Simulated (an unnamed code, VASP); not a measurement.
# ZnF2: VASP beside the unnamed code

Aim: how closely do two programs agree when they are given the same cell, functional and k mesh? Of the first pair: The structure shown is the start of the unnamed-code relaxation below; VASP solves that cell, so the two are compared at the walk's first step.

Program: the unnamed code. Level of theory: plane waves, with VASP 6.6.1 beside it; RPBE. Results are calculated unless marked as measured.

## (1) Set-up

The cell holds 3 atoms: 1 Zn and 2 F. Its edges and angles: a = 2.781 Å, b = 2.781 Å, c = 27.809 Å, α = 90.0°, β = 90.0°, γ = 90.0°. Vacuum lies along c. The height across the vacuum is the one that the program set for its solve, not the one typed.

## (2) the unnamed code: relaxation, RPBE

The unnamed code runs on its default PAW (the set named soft_2) files.

The two programs are compared at the cell with which this relaxation starts, whose forces are those of its first step.

The input, input.yaml:

```yaml
crystal:
  lattice:
    - [2.78067485, 0.0, 0.0]
    - [0.0, 2.78067485, 0.0]
    - [0.0, 0.0, 18.6675]
  atoms:
    - { symbol: Zn, position: [0.0, 0.0, 0.5] }
    - { symbol: F, position: [0.5, 0.0, 0.55369536] }
    - { symbol: F, position: [0.0, 0.5, 0.44630464] }
  periodic: [true, true, false]
kpoints:
  mp_grid: { grid: [8, 8, 1] }
scf:
  occupations: { method: fermi_dirac, width: 0.05 }
hamiltonian:
  xc: rpbe
output:
  forces: true
  stress: true
  write_density: true
  write_potential: true
  elf: true
  volumetric_format: npy
relax:
  f_tol: 0.02
  max_steps: 50
  cell: {}
```

The run is started by

```console
> dft run input.yaml --threads 1 --pin off --max-ram 4096MiB --backend cpu --events-out ev --progress --plain --runs-dir out
```

Numbers of over 12 decimals in the logs are rounded to 6 here.

The program printed:

```text
Warning: crystal.periodic: the lattice vector that does not repeat stood 0.000° off the slab's normal, 18.668 Å along it as the deck builds it. The run solves the slab on a vector along the normal, 27.809 Å long, with every atom where it was (on the deck's vector they left 16.66 Å outside them, and the widest stretch free of ions among them is 1.00 Å). A fractional position that the run reports is one of the run's ce [...]
crystal.periodic: the lattice vector that does not repeat stood 0.000° off the slab's normal, 18.668 Å along it as the deck builds it. The run solves the slab on a vector along the normal, 27.809 Å long, with every atom where it was (on the deck's vector they left 16.66 Å outside them, and the widest stretch free of ions among them is 1.00 Å). A fractional position that the run reports is one of the run's cell, which [...]
Engine: dft, aarch64-unknown-linux-gnu
Pseudopotentials: kind: paw
Pseudopotential: Zn, paw, valence charge 12, recommended cutoff 420 eV (normal), Zn.paw
Pseudopotential: F, paw, valence charge 7, recommended cutoff 420 eV (normal), F.paw
Functional definition: RPBE
  parameter kappa = 0.804
  parameter beta = 0.066725
  exchange = rpbe_x(kappa = kappa, mu = beta*pi^2/3)
  correlation = pbe_c(beta = beta)
Crystal: 3 atoms, lattice volume = 215.027 Å³
Basis set: ecut = 420 eV, 4273 PW (Γ), exchange–correlation on 40×40×384 points (8 copies of the dense FFT grid, shifted against one another)
Bands: 17, of which v1, the nominal top of the filled ones, is band 13 counted from 1 (12 counted from 0)
Symmetry: 8 space group operations
Space group: P-4m2 (ITA 115), of the structure as read, at distance tolerance 6.0e-5 Å
k-points: 15 of 64
Non-local potential: Zn, projectors of the file, l = 0: 2, l = 1: 2, l = 2: 3, l = 3: 1
Non-local potential: F, projectors of the file, l = 0: 2, l = 1: 2, l = 2: 1
PAW form: soft (Blöchl's): semilocal exchange-correlation on the pseudo side does not see the compensation charge
PAW frozen core: Zn, regenerated for the run's functional, and the local potential with it (the file was generated under x = pbe(κ = 0.804, μ = 0.219515), c = pbe(β = 0.066725))
PAW frozen core: F, regenerated for the run's functional, and the local potential with it (the file was generated under x = pbe(κ = 0.804, μ = 0.219515), c = pbe(β = 0.066725))
PAW one-centre angular grid: Zn, 590 points (default); XC on 64 Gauss nodes
PAW one-centre angular grid: F, 110 points (default); XC on 64 Gauss nodes
Initial density: superposition of atomic densities (neutral atoms: chi_scale 0, normalization atom), corrected by the library's trained network
Initial wavefunctions: pseudopotential atomic-orbital guess
Functional: x = rpbe, c = pbe(β = 0.066725)
SCF iter   1: F=—  HF=-4943.902608 eV  |F-HF|=—  |Δ(HF+E_count)|=         —  Δρ=3.05e-3  dr2=1.67e-2  ethr=1.77e-3  ⟨swp⟩=9.9  Hψ=1939  notcnv=0
[...]
SCF iter   5: F=—  HF=-4946.462183 eV  |F-HF|=—  |Δ(HF+E_count)|=   7.13e-5  Δρ=2.68e-6  dr2=1.08e-8  ethr=2.64e-10  ⟨swp⟩=2.9  Hψ=565  notcnv=0
SCF iter   6: F=—  HF=-4946.462184 eV  |F-HF|=—  |Δ(HF+E_count)|=   5.90e-7  Δρ=5.73e-7  dr2=9.43e-10  ethr=4.16e-11  ⟨swp⟩=2.2  Hψ=472  notcnv=0
SCF iter   7: F=—  HF=-4946.462184 eV  |F-HF|=—  |Δ(HF+E_count)|=   2.88e-8  Δρ=2.14e-7  dr2=7.01e-11  ethr=3.63e-12  ⟨swp⟩=2.5  Hψ=477  notcnv=0
iter 8 met the thresholds in force, and the SCF goes on: an eigenvalue changes by 1.32 meV, over its tolerance of 1.00 meV (output.eigenvalues, Limitations)
SCF iter   8: F=-4946.462184 eV  HF=-4946.462184 eV  |F-HF|=7.51e-9  |Δ(HF+E_count)|=   8.54e-8  Δρ=3.00e-8  dr2=1.62e-12  ethr=1.00e-12  ⟨swp⟩=10.8  Hψ=1668  notcnv=0
SCF iter   9: F=-4946.462184 eV  HF=-4946.462184 eV  |F-HF|=2.39e-10  |Δ(HF+E_count)|=   7.32e-9  Δρ=4.82e-9  dr2=2.65e-14  ethr=1.00e-12  ⟨swp⟩=4.8  Hψ=1170  notcnv=0
SCF 14 converged in 9 iterations: F = -4946.462184 eV  dr2 = 2.65e-14
relax step  14: F+E_penalty+E_count = -4946.46218404 eV  Δ(F+E_penalty+E_count) = -1.318e-2 eV  max|allowed force component| = 7.597e-4 eV/Å  Δτ_max = 0.0000 Å  P = +0.091 N/m  Ω = 332.362 Å³  fix = [c, alpha, beta]  reactions: c +0.000 N/m  stress off target by 9.14e-2 N/m on what of the cell is left free  SCF on the basis re-selected at this cell (its energy is not comparable with the rows above)  (9 SCF iters)
[...]
relax step  15: F+E_penalty+E_count = -4946.46145082 eV  Δ(F+E_penalty+E_count) = +7.332e-4 eV  max|allowed force component| = 8.592e-4 eV/Å  Δτ_max = 0.0064 Å  P = +0.006 N/m  Ω = 334.180 Å³  energy of the carried Pulay correction = -9.321e-4 eV  fix = [c, alpha, beta]  reactions: c +0.000 N/m  (5 SCF iters, dr2 threshold 1.45e-8 eV, accepted)
[...]
relax step  16: F+E_penalty+E_count = -4946.46252329 eV  Δ(F+E_penalty+E_count) = -1.072e-3 eV  max|allowed force component| = 6.221e-4 eV/Å  Δτ_max = 0.0000 Å  P = +0.012 N/m  Ω = 334.180 Å³  fix = [c, alpha, beta]  reactions: c +0.000 N/m  stress off target by 1.23e-2 N/m on what of the cell is left free  SCF on the basis re-selected at this cell (its energy is not comparable with the rows above)  (8 SCF iters)
basis re-selected at this cell: Δ(F+E_penalty+E_count) = -1.072e-3 eV, ΔP = +0.007 N/m vs the last step (what re-selecting the basis moved, of the pressure what is left beyond the Pulay correction that the steps carried, after the strain that the cell walked since its last selection, with what the two solves' SCF thresholds leave and, on support functions, any second-order correction that the steps lacked; it is no m [...]
SCF converged after 8 iterations
an eigenvalue changed by more than its tolerance at an iteration that met the thresholds in force, so the SCF went on 1 time: the last check found none over its tolerance
Free energy (F): -4946.462523 eV
Harris-Foulkes:  -4946.462523 eV  (|F-HF|=4.73e-11)
Internal energy: -4946.462523 eV  (E = F + TS)
E sigma→0 (E₀):  -4946.462523 eV
Fermi energy:    -6.325505 eV
--- Per-component energies (eV) ---
  E_band       = -354.319632
  E_kinetic    = 541.750985
  E_local      = -34039.728531  (includes V_loc(G=0)·N_el)
  E_nonlocal   = 768.144475
  E_hartree    = 16584.624153
  E_xc         = -295.291572
  E_vxc        = -252.449651  (∫ρ·V_xc dr)
  E_paw        = -2245.302646  (= ΣΔE_a)
  E_vpaw       = -541.289073  (= ΣTr[D̂ρ^β])
  E_aug_tail   = 0.003840  (compensation charges beyond the density's cutoff)
  E_ewald      = 13739.456385
  E_core_change = -0.119613  (= ΣΔE_core)
  E_smearing   = -0.000000  (= −TS)
  E_closure    = -0.000000  (closes the sum)
  Σ components = -4946.462523   (vs F -4946.462523, Δ=0.00e0)
--- Forces (eV/Å), atoms counted from 1 ---
  atom   1  Zn     0.00000000     0.00000000     0.00000000
  atom   2  F      0.00000000     0.00000000    -0.00062213
  atom   3  F      0.00000000     0.00000000     0.00062213
  max |Σ_I F_I| component: 0.00e0 eV/Å
--- 2D stress c σ (N/m, compression-positive) ---
        0.012273       0.000000       0.000000
        0.000000       0.012273       0.000000
        0.000000       0.000000       0.000000
  P = ½ c Tr σ = 0.0123 N/m
--- Band table (eV; the first three rows and the last of 15) ---
  k-point 0: bands = [... 9 lower, -9.9840, -8.8410, -8.8410, -8.7545, -4.1512, -1.2446 (-1.2446°), -0.0850, 0.2419]
  k-point 1: bands = [... 9 lower, -9.9905, -9.0129, -8.8599, -8.6797, -3.8533, -1.0413 (-1.0413°), 0.0994, 0.4410]
  k-point 2: bands = [... 9 lower, -9.7642, -9.2241, -8.9181, -8.6683, -3.0941, -0.4654 (-0.4654°), 0.6391, 1.0298]
  k-point 14: bands = [... 9 lower, -10.0916, -9.4884, -9.4617, -9.3511, 0.8775, 1.6429, 1.6429, 3.5370]
  ° read free of the cell's end (the report's vacuum.weakly_bound_levels)
--- Relaxed structure (12 steps of the walk, 12 accepted, 4 SCFs on fresh bases) ---
  F+E_penalty+E_count = -4946.46252329 eV   max|allowed force component| = 6.221e-4 eV/Å   (the final SCF, on the basis selected at the relaxed cell)
  cell:  # Å, volume = 334.1795 Å³
    - [3.466521, 0, 0]
    - [0, 3.466521, 0.0]
    - [0, 0.0, 27.809433]
  atoms:
    - { symbol: Zn, position: [0, 0, 0.335633] }
    - { symbol: F, position: [0.500000, 0, 0.368498] }
    - { symbol: F, position: [0, 0.500000, 0.302767] }
```

The job ended after 1.8 min (1 thread of Arm Neoverse V1, shared host; peak memory 0.46 GiB).

## (3) VASP: single point, RPBE, start cell, pair 1

The same cell, functional, mesh and smearing now go to VASP, with its own data sets.

Lines of VASP's logs that name or quote its potential files are left out.

The input, INCAR:

```
SYSTEM = ZnF2
PREC = Accurate
ENCUT = 520
EDIFF = 1E-06
NELM = 120
ISMEAR = -1
SIGMA = 0.05
LREAL = .FALSE.
ALGO = Normal
GGA = RP
NBANDS = 19
LORBIT = 11
LWAVE = .FALSE.
LCHARG = .FALSE.
ISIF = 2
LDIPOL = .TRUE.
IDIPOL = 3
DIPOL = 0.5 0.5 0.336
LVHAR = .TRUE.
LASPH = .TRUE.
GGA_COMPAT = .FALSE.
EFERMI = MIDGAP
NELMDL = -8
```

The input, POSCAR:

```
ZnF2
1.0
    2.7806750000      0.0000000000      0.0000000000
    0.0000000000      2.7806750000      0.0000000000
    0.0000000000      0.0000000000     27.8094330000
Zn F
1 2
Direct
    0.0000000000      0.0000000000      0.3356325172
    0.4999998202      0.0000000000      0.3716763301
    0.0000000000      0.4999998202      0.2995887043
```

The input, KPOINTS:

```
Automatic mesh
0
Gamma
8 8 1
0 0 0
```

PAW data sets: Zn and F (PBE family, release 64).

The run is started by

```console
> mpirun -np 1 vasp_std
```

The program printed:

```text
[banner, memory and clock lines left out]
running    1 mpi-ranks, on    1 nodes
 distrk:  each k-point on    1 cores,    1 groups
 distr:  one band on    1 cores,    1 groups

 POSCAR found type information on POSCAR ZnF
 POSCAR found :  2 types and       3 ions
|                                                                             |
|               ----> ADVICE to this user running VASP <----                  |
|                                                                             |
|     You enforced a specific xc type in the INCAR file but a different       |
|     [... a line on the potential file left out ...]
|     I HOPE YOU KNOW WHAT YOU ARE DOING!                                     |
|                                                                             |

 LDA part: xc-table for (Slater+PW92), standard interpolation
 POSCAR, INCAR and KPOINTS ok, starting setup
 FFT: planning ... GRIDC
 FFT: planning ... GRID_SOFT
 FFT: planning ... GRID
 WAVECAR not read
 entering main loop
       N       E                     dE             d eps       ncg     rms          rms(c)
DAV:   1     0.248259961712E+03    0.24826E+03   -0.10848E+04   586   0.109E+03
DAV:   2     0.198711883705E+02   -0.22839E+03   -0.21420E+03   762   0.279E+02
DAV:   3    -0.897236327867E+01   -0.28844E+02   -0.28789E+02   684   0.125E+02
DAV:   4    -0.943617293834E+01   -0.46381E+00   -0.46364E+00   693   0.184E+01
DAV:   5    -0.943961834665E+01   -0.34454E-02   -0.34453E-02   726   0.151E+00
DAV:   6    -0.943966244128E+01   -0.44095E-04   -0.44094E-04   684   0.156E-01
DAV:   7    -0.943966322001E+01   -0.77873E-06   -0.77869E-06   749   0.191E-02
DAV:   8    -0.943966323359E+01   -0.13573E-07   -0.13549E-07   514   0.258E-03    0.215E+01
DAV:   9    -0.777132916582E+01    0.16683E+01   -0.51634E+00   962   0.426E+01    0.139E+01
DAV:  10    -0.785344643718E+01   -0.82117E-01   -0.16855E+00   621   0.105E+01    0.394E+00
DAV:  11    -0.783100264041E+01    0.22444E-01   -0.26005E-01   807   0.953E+00    0.483E-01
DAV:  12    -0.782920785101E+01    0.17948E-02   -0.61458E-02   860   0.995E+00    0.377E-01
DAV:  13    -0.782944571055E+01   -0.23786E-03   -0.82392E-03   750   0.232E+00    0.971E-02
DAV:  14    -0.782986081926E+01   -0.41511E-03   -0.31963E-03   787   0.157E+00    0.827E-02
DAV:  15    -0.782987803383E+01   -0.17215E-04   -0.15956E-03   825   0.114E+00    0.228E-02
DAV:  16    -0.782996684119E+01   -0.88807E-04   -0.25967E-04   667   0.342E-01    0.217E-02
DAV:  17    -0.783002085823E+01   -0.54017E-04   -0.13916E-04   686   0.995E-02    0.132E-02
DAV:  18    -0.783007113436E+01   -0.50276E-04   -0.25935E-05   718   0.116E-01    0.453E-03
DAV:  19    -0.783008261096E+01   -0.11477E-04   -0.11285E-05   749   0.447E-02    0.608E-03
DAV:  20    -0.783009310007E+01   -0.10489E-04   -0.58565E-06   634   0.280E-02    0.337E-03
DAV:  21    -0.783009462260E+01   -0.15225E-05   -0.58581E-07   579   0.222E-02    0.844E-04
DAV:  22    -0.783009560292E+01   -0.98033E-06   -0.21348E-07   532   0.405E-03
   1 F= -.78300956E+01 E0= -.78300956E+01  d E =-.350100E-20
```

(Part 1 of 2 ends here.)

[Lines on the potential files, build, host, timing and source positions are cut from VASP's logs without a mark.]

[Logs are printed without paths, hosts, clocks, repeated set-up lines and the standing remarks that a program may print on its own settings, such as how far it seeks lower states.]

[Hosts, paths, dates, database ids (printed as entryN), source tags and the programs' standing remarks are cut or masked in the printed files.]

[VASP runs that did not converge can be left out without a line of their own.]
